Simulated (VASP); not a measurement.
Consider ZnSe (Stilleite), space group F-43m.

```cif
data_structure
_symmetry_space_group_name_H-M 'P 1'
_symmetry_Int_Tables_number 1
_cell_length_a 4.0076
_cell_length_b 4.0076
_cell_length_c 4.0076
_cell_angle_alpha 60.000
_cell_angle_beta 60.000
_cell_angle_gamma 60.000
_cell_volume 45.51
loop_
_atom_site_label
_atom_site_type_symbol
_atom_site_fract_x
_atom_site_fract_y
_atom_site_fract_z
_atom_site_occupancy
Se1 Se 0.75000 0.75000 0.75000 1
Zn2 Zn 0.00000 0.00000 0.00000 1
```

Level of theory: r2SCAN; plane waves and PAW (Se, Zn), in VASP 6.6.1. Settings: PAW datasets (Se, Zn), PAW release PBE 64, 11×11×11 k-mesh, ENCUT 400 eV, ISMEAR 0, SIGMA 0.05 eV. Independent particles: no excitons, no quasiparticle shift.

What does the calculation give for the real dielectric function against photon energy?

Below the first absorption Re ε rises steadily from its static value, 6.50 (n = √ε = 2.55), as the Kramers-Kronig relation demands.

The real dielectric function, xx by photon energy:

```
photon energy (eV)  real dielectric function, xx
               0.0                          6.50
               0.5                          6.56
               1.0                          6.75
               1.5                          7.16
               2.0                          7.27
               2.5                          8.29
               3.0                          8.43
               3.5                          9.29
               4.0                          7.47
               4.5                          7.97
               5.0                          7.79
               5.5                          8.11
               6.0                          3.41
               6.5                         -2.25
               7.0                         0.112
               7.5                         0.245
               8.0                         -2.05
               8.5                         -2.66
               9.0                         -2.79
               9.5                         -2.12
              10.0                         -1.53
              10.5                         -1.20
              11.0                         -1.51
              11.5                         -1.22
              12.0                        -0.881
              12.5                        -0.927
              13.0                        -0.836
              13.5                        -0.607
              14.0                        -0.537
              14.5                        -0.518
              15.0                        -0.320
              15.5                        -0.226
              16.0                       -0.0222
              16.5                        0.0552
              17.0                       -0.0391
              17.5                        0.0795
              18.0                         0.168
              18.5                         0.186
              19.0                         0.204
              19.5                         0.279
              20.0                         0.283
              20.5                         0.307
              21.0                         0.344
              21.5                         0.338
              22.0                         0.317
              22.5                         0.384
              23.0                         0.390
              23.5                         0.425
              24.0                         0.454
              24.5                         0.472
```

The run (VASP, SCF and optical response, r2SCAN, ZnSe, 2 atoms, k-mesh 11×11×11, cutoff 400 eV) took 37 s on 4 MPI ranks of Intel Xeon 6975P-C (Granite Rapids), shared host.

[Lines on the potential files, build, host, timing and source positions are cut from VASP's logs without a mark.]

[Logs are printed without paths, hosts, clocks, repeated set-up lines and the standing remarks that a program may print on its own settings, such as how far it seeks lower states.]

[Hosts, paths, dates, database ids (printed as entryN), source tags and the programs' standing remarks are cut or masked in the printed files.]
